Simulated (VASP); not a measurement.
# P8Pt in VASP: single point with PBEsol

Aim: the single point of P8Pt with PBEsol.

All numbers are computed with VASP 6.6.1; they aren't measurements. Logs are shortened: lines on timing, memory, paths and dates and some standing lists are left out, and cuts for length are marked.

## Step 1: The cell of the first run

The cell holds a slab with vacuum, 9 atoms: a = 3.317 Å, b = 5.406 Å, c = 26.783 Å, α = 90.00°, β = 90.00°, γ = 107.87°.

## Step 2: Single point, PBEsol

Input file INCAR:

```
SYSTEM = P8Pt
PREC = Accurate
ENCUT = 520
EDIFF = 1E-6
ISMEAR = 0
SIGMA = 0.1
LREAL = .FALSE.
LASPH = .TRUE.
NELM = 60
ALGO = Normal
ISIF = 2
LWAVE = .FALSE.
LCHARG = .TRUE.
LDIPOL = .TRUE.
IDIPOL = 3
DIPOL = 0.5 0.5 0.471
GGA = PS
LELF = .TRUE.
LVHAR = .TRUE.
LVACPOTAV = .TRUE.
NBANDS = 35
```

Input file KPOINTS:

```
regular mesh
0
G
  9 6 1
  0 0 0
```

Input file POSCAR:

```
P8Pt
1.0
    3.3174136595      0.0000000000      0.0000000000
   -1.6587068297      5.1453554183      0.0000000000
    0.0000000000      0.0000000000     26.7826170896
P Pt
8 1
Direct
    0.8947174794      0.7894349588      0.3173700304
    0.3947174794      0.7894349588      0.3728857518
    0.6052825206      0.2105650412      0.3957263359
    0.1052825206      0.2105650412      0.4512420574
    0.8866622902      0.7727546435      0.4584545273
    0.3536702921      0.7066166989      0.5128366865
    0.5589677114      0.1168628582      0.5414357019
    0.0893743387      0.1778451265      0.5914706604
    0.3393743387      0.6778451265      0.5934615707
```

Potentials or basis: VASP PAW PBE potentials, release 64 (P, Pt).

Run with:

```bash
cat potpaw_PBE.64/P/POTCAR potpaw_PBE.64/Pt/POTCAR > POTCAR
mpirun -np 1 vasp_std > vasp.out
```

OUTCAR:

```text
SYSTEM = P8Pt
   PREC = Accurate
   ENCUT = 520
   EDIFF = 1E-6
   ISMEAR = 0
   LREAL = .FALSE.
   LASPH = .TRUE.
   NELM = 60
   ISIF = 2
   GGA = PS

 ion  position               nearest neighbor table
   1  0.895  0.789  0.317-   2 2.23   2 2.23
   2  0.395  0.789  0.373-   1 2.23   1 2.23   3 2.25   5 2.83   5 2.83
   3  0.605  0.211  0.396-   4 2.23   4 2.23   2 2.25
   4  0.105  0.211  0.451-   3 2.23   3 2.23   5 2.26
   5  0.887  0.773  0.458-   6 2.23   6 2.23   4 2.26   2 2.83   2 2.83
   6  0.354  0.707  0.513-   9 2.16   5 2.23   5 2.23   7 2.25
   7  0.559  0.117  0.541-   8 2.16   8 2.16   6 2.25   9 2.65
   8  0.089  0.178  0.591-   7 2.16   7 2.16   9 2.57   9 3.06   9 3.06
   9  0.339  0.678  0.593-   6 2.16   8 2.57   7 2.65   8 3.06   8 3.06

  LATTYP: Found a base centered orthorhombic cell.
 ALAT       =     3.3174136595
 B/A-ratio  =     3.1020282343
 C/A-ratio  =     8.0733426213

  Lattice vectors:

 A1 = (   1.6587068297,  -5.1453554183,   0.0000000000)
 A2 = (   1.6587068298,   5.1453554183,   0.0000000000)
 A3 = (   0.0000000000,   0.0000000000,  26.7826170896)

Analysis of symmetry for initial positions (statically):
=====================================================================
 Subroutine PRICEL returns:
 Original cell was already a primitive cell.

 Routine SETGRP: Setting up the symmetry group for a
 base centered orthorhombic supercell.

 Subroutine GETGRP returns: Found  1 space group operations
 (whereof  1 operations were pure point group operations)
 out of a pool of  8 trial point group operations.

The static configuration has the point symmetry C_1 .

Analysis of symmetry for dynamics (positions and initial velocities):
=====================================================================
 Subroutine PRICEL returns:
 Original cell was already a primitive cell.

 Routine SETGRP: Setting up the symmetry group for a
 base centered orthorhombic supercell.

 Subroutine GETGRP returns: Found  1 space group operations
 (whereof  1 operations were pure point group operations)
 out of a pool of  8 trial point group operations.

The dynamic configuration has the point symmetry C_1 .

 Subroutine INISYM returns: Found  1 space group operations
 (whereof  1 operations are pure point group operations),
 and found     1 'primitive' translations

----------------------------------------------------------------------------------------

                                     Primitive cell

  volume of cell :     457.1598

  direct lattice vectors                    reciprocal lattice vectors
     3.317413660  0.000000000  0.000000000     0.301439646  0.097175017  0.000000000
    -1.658706830  5.145355418  0.000000000     0.000000000  0.194350034  0.000000000
     0.000000000  0.000000000 26.782617090     0.000000000  0.000000000  0.037337651

  length of vectors
     3.317413660  5.406106799 26.782617090     0.316715715  0.194350034  0.037337651

  position of ions in fractional coordinates (direct lattice)
     0.894717479  0.789434959  0.317370030
     0.394717479  0.789434959  0.372885752
     0.605282521  0.210565041  0.395726336
     0.105282521  0.210565041  0.451242057
     0.886662290  0.772754644  0.458454527
     0.353670292  0.706616699  0.512836687
     0.558967711  0.116862858  0.541435702
     0.089374339  0.177845127  0.591470660
     0.339374339  0.677845127  0.593461571

  ion indices of the primitive-cell ions
   primitive index   ion index
                 1           1
                 2           2
                 3           3
                 4           4
                 5           5
                 6           6
                 7           7
                 8           8
                 9           9

[... 30 lines left out ...]
|     Your reciprocal lattice and k-lattice belong to different lattice       |
|     classes:                                                                |
|                                                                             |
|        The reciprocal lattice is base centered orthorhombic,                |
|        whereas your k-lattice is simple monoclinic.                         |
|                                                                             |
|     Results are often still useful ...                                      |
|                                                                             |
 -----------------------------------------------------------------------------

 WARNING: IBZKPT: internal override: KBLOWUP is changed to .FALSE.
      ... skipping the blow-up phase ...

 Subroutine IBZKPT returns following result:
 ===========================================

 Found     28 irreducible k-points:

 Following reciprocal coordinates:
            Coordinates               Weight
  0.000000  0.000000  0.000000      1.000000
  0.111111  0.000000  0.000000      2.000000
  0.222222  0.000000  0.000000      2.000000
  0.333333 -0.000000  0.000000      2.000000
  0.444444  0.000000  0.000000      2.000000
  0.000000  0.166667  0.000000      2.000000
[... 16 lines left out ...]
 -0.111111  0.333333  0.000000      2.000000
  0.000000  0.500000  0.000000      1.000000
 [... further k-points ...]
   k-points           NKPTS =     28   k-points in BZ     NKDIM =     28   number of bands    NBANDS=     35
   number of dos      NEDOS =    301   number of ions     NIONS =      9
   total plane-waves  NPLWV = 224000
   dimension x,y,z NGX =    28 NGY =   40 NGZ =  200
   dimension x,y,z NGXF=    56 NGYF=   80 NGZF=  400
   ions per type =               8   1
   NGX,Y,Z   is equivalent  to a cutoff of  14.03, 12.30, 12.41 a.u.
   NGXF,Y,Z  is equivalent  to a cutoff of  28.06, 24.60, 24.83 a.u.
 SYSTEM =  P8Pt
   PREC   = accura    normal or accurate (medium, high low for compatibility)
   ISTART =      0    job   : 0-new  1-cont  2-samecut
   ICHARG =      2    charge: 1-file 2-atom 10-const
   ISPIN  =      1    spin polarized calculation?
   LNONCOLLINEAR =      F non collinear calculations
   LSORBIT =      F    spin-orbit coupling
   LASPH  =      T    aspherical Exc in radial PAW
   ENCUT  =  520.0 eV  38.22 Ry    6.18 a.u.   6.17 10.05 49.80*2*pi/ulx,y,z
   NELM   =     60;   NELMIN=  2; NELMDL= -5     # of ELM steps
   EDIFF  = 0.1E-05   stopping-criterion for ELM
   LREAL  =      F    real-space projection
   EDIFFG = 0.1E-04   stopping-criterion for IOM
   NSW    =      0    number of steps for IOM
   IBRION =     -1    ionic relax: 0-MD 1-quasi-New 2-CG
   NFREE  =      0    steps in history (QN), initial steepest desc. (CG)
   ISIF   =      2    stress and relaxation
   ISYM   =      2    0-nonsym 1-usesym 2-fastsym
   POTIM  = 0.5000    time-step for ionic-motion
   TEBEG  =    0.0;   TEEND  =   0.0 temperature during run
   PSTRESS=    0.0 pullay stress
   NELECT =      50.0000    total number of electrons
   NUPDOWN=      -1.0000    fix difference up-down
   EMIN   =  10.00;   EMAX   =-10.00  energy-range for DOS
   EFERMI =   0.00;   METHOD = LEGACY
   ISMEAR =     0;   SIGMA  =   0.10  broadening in eV -4-tet -1-fermi 0-gaus
   EFERMI_NEDOS =   21; number of points for ismear=-14 and -15
   IALGO  =     38    algorithm
   IMIX   =      4    mixing-type and parameters
     AMIX     =   0.40;   BMIX     =  1.00
     AMIX_MAG =   1.60;   BMIX_MAG =  1.00
  volume/ion in A,a.u.               =      50.80       342.79
  Fermi-wavevector in a.u.,A,eV,Ry     =   0.782905  1.479475  8.339549  0.612940
  Thomas-Fermi vector in A             =   1.886724
   LORBIT       =      0    0 simple, 1 ext, 2 COOP (PROOUT), +10 PAW based schemes
   GGA     = PS    functional components
   LHFCALC =     F    Hartree Fock is set to
   AEXX    =    0.0000 exact exchange contribution
   IVDW    =     0    specifies the selected vdW correction
   LEPSILON=     F    determine dielectric tensor
   LRPA    =     F    only Hartree local field effects (RPA)
 non-spin polarized calculation
 Gauss-broadening in eV      SIGMA  =   0.10
  energy-cutoff  :      520.00
  volume of cell :      457.16
 maximum number of plane-waves:     12365
 NGX is ok and might be reduce to    28
   NGX = 13   NGY = 21   NGZ = 99

 dipolmoment           0.000000      0.000000      0.318517 electrons x Angstroem

 number of electron      50.0000002 magnetization

 dipolmoment           0.000000      0.000000     -0.039407 electrons x Angstroem

 Free energy of the ion-electron system (eV)
  ---------------------------------------------------
  ext. energy  EPLUGINS =         0.00000000
  ---------------------------------------------------
  free energy    TOTEN  =       -50.46353060 eV

  energy without entropy =      -50.42972294  energy(sigma->0) =      -50.44662677

 E-fermi :  -0.7999     XC(G=0):  -4.2238

 val. band max:       -0.8165286081   @ k =   0.3333   0.3333   0.0000
 cond. band min:      -0.7978320256   @ k =   0.0000   0.3333   0.0000
 fundamental gap:      0.0186965826
 Fermi energy:        -0.7999201080

 k-point     1 :       0.0000    0.0000    0.0000
  band No.  band energies     occupation
      1     -16.7184      2.00000
      2     -15.5484      2.00000
      3     -14.2480      2.00000
      4     -13.4131      2.00000
      5     -10.4478      2.00000
      6      -9.6365      2.00000
[... 901 lines left out ...]
     34       2.5284      0.00000
     35       2.8746      0.00000

 [... further k-points ...]

------------------------ aborting loop because EDIFF is reached ----------------------------------------

  FORCE on cell =-STRESS in cart. coord.  units (eV):
  Direction    XX          YY          ZZ          XY          YZ          ZX
  --------------------------------------------------------------------------------------
  -------------------------------------------------------------------------------------
  Total       -3.3530759     -3.8858649      2.0595347      0.0168860     -0.5143067     -0.0154460
  in kB      -11.7513010    -13.6185310      7.2179136      0.0591792     -1.8024563     -0.0541325
  external PRESSURE =      -6.0506395 kB  Pullay stress =       0.0000000 kB

 VOLUME and BASIS-vectors are now :
 -----------------------------------------------------------------------------
  energy-cutoff  :      520.00
  volume of cell :      457.16
      direct lattice vectors                 reciprocal lattice vectors
     3.317413660  0.000000000  0.000000000     0.301439646  0.097175017  0.000000000
    -1.658706830  5.145355418  0.000000000     0.000000000  0.194350034  0.000000000
     0.000000000  0.000000000 26.782617090     0.000000000  0.000000000  0.037337651

 POSITION                                       TOTAL-FORCE (eV/Angst)
 -----------------------------------------------------------------------------------
      1.65871      4.06192      8.50000         0.001466     -0.131060      1.178668
      0.00000      4.06192      9.98686         0.000788      0.357033     -1.173547
      1.65871      1.08343     10.59859         0.004491      0.264132     -0.320700
      0.00000      1.08343     12.08544        -0.003873     -0.372834      0.144753
      1.65965      3.97610     12.27861        -0.004182     -0.137238      0.112717
      0.00120      3.63579     13.73511         0.004147     -0.101128     -0.887222
      1.66049      0.60130     14.50107        -0.001827      0.042942     -0.950257
      0.00150      0.91508     15.84113        -0.000719      0.926719      1.827854
      0.00150      3.48775     15.89445        -0.000291     -0.848567      0.067733
 -----------------------------------------------------------------------------------
    total drift:                               -0.000007     -0.000056      0.000227

  FREE ENERGIE OF THE ION-ELECTRON SYSTEM (eV)
  ---------------------------------------------------
  free  energy   TOTEN  =       -50.4635306038 eV

  energy  without entropy=      -50.4297229366  energy(sigma->0) =      -50.44662677

 vacuum level on the upper side and lower side of the slab         4.053         4.471
```

It took 9.3 min on 1 thread of Intel Xeon 6975P-C (Granite Rapids), shared host; peak memory 0.75 GiB.

What came out:

- Free energy: -50.4635 eV
- Largest force: 2.049 eV/Å
- Band gap on the k mesh: zero (bands 25 and 26 overlap by 0.35 eV)

Forces on the atoms (eV/Å):
```
P    0.001 -0.131  1.179
P    0.001  0.357 -1.174
P    0.004  0.264 -0.321
P   -0.004 -0.373  0.145
P   -0.004 -0.137  0.113
P    0.004 -0.101 -0.887
P   -0.002  0.043 -0.950
P   -0.001  0.927  1.828
Pt   0.000 -0.849  0.068
```

Levels at points of the mesh, in eV from the Fermi level:
| k point | band 23 | band 24 | band 25 | band 26 | band 27 | band 28 |
| --- | --- | --- | --- | --- | --- | --- |
| (0.00, 0.00, 0.00) | -1.37 | -1.18 | -0.11 | 0.67 | 1.05 | 1.21 |
| (0.00, 0.50, 0.00) | -0.89 | -0.61 | 0.02 | 0.33 | 0.74 | 1.53 |

Caveat: the PAW data sets were made with another functional, which shifts forces and pressure a little; spin-orbit coupling is left out, which moves the levels of the heavy elements.
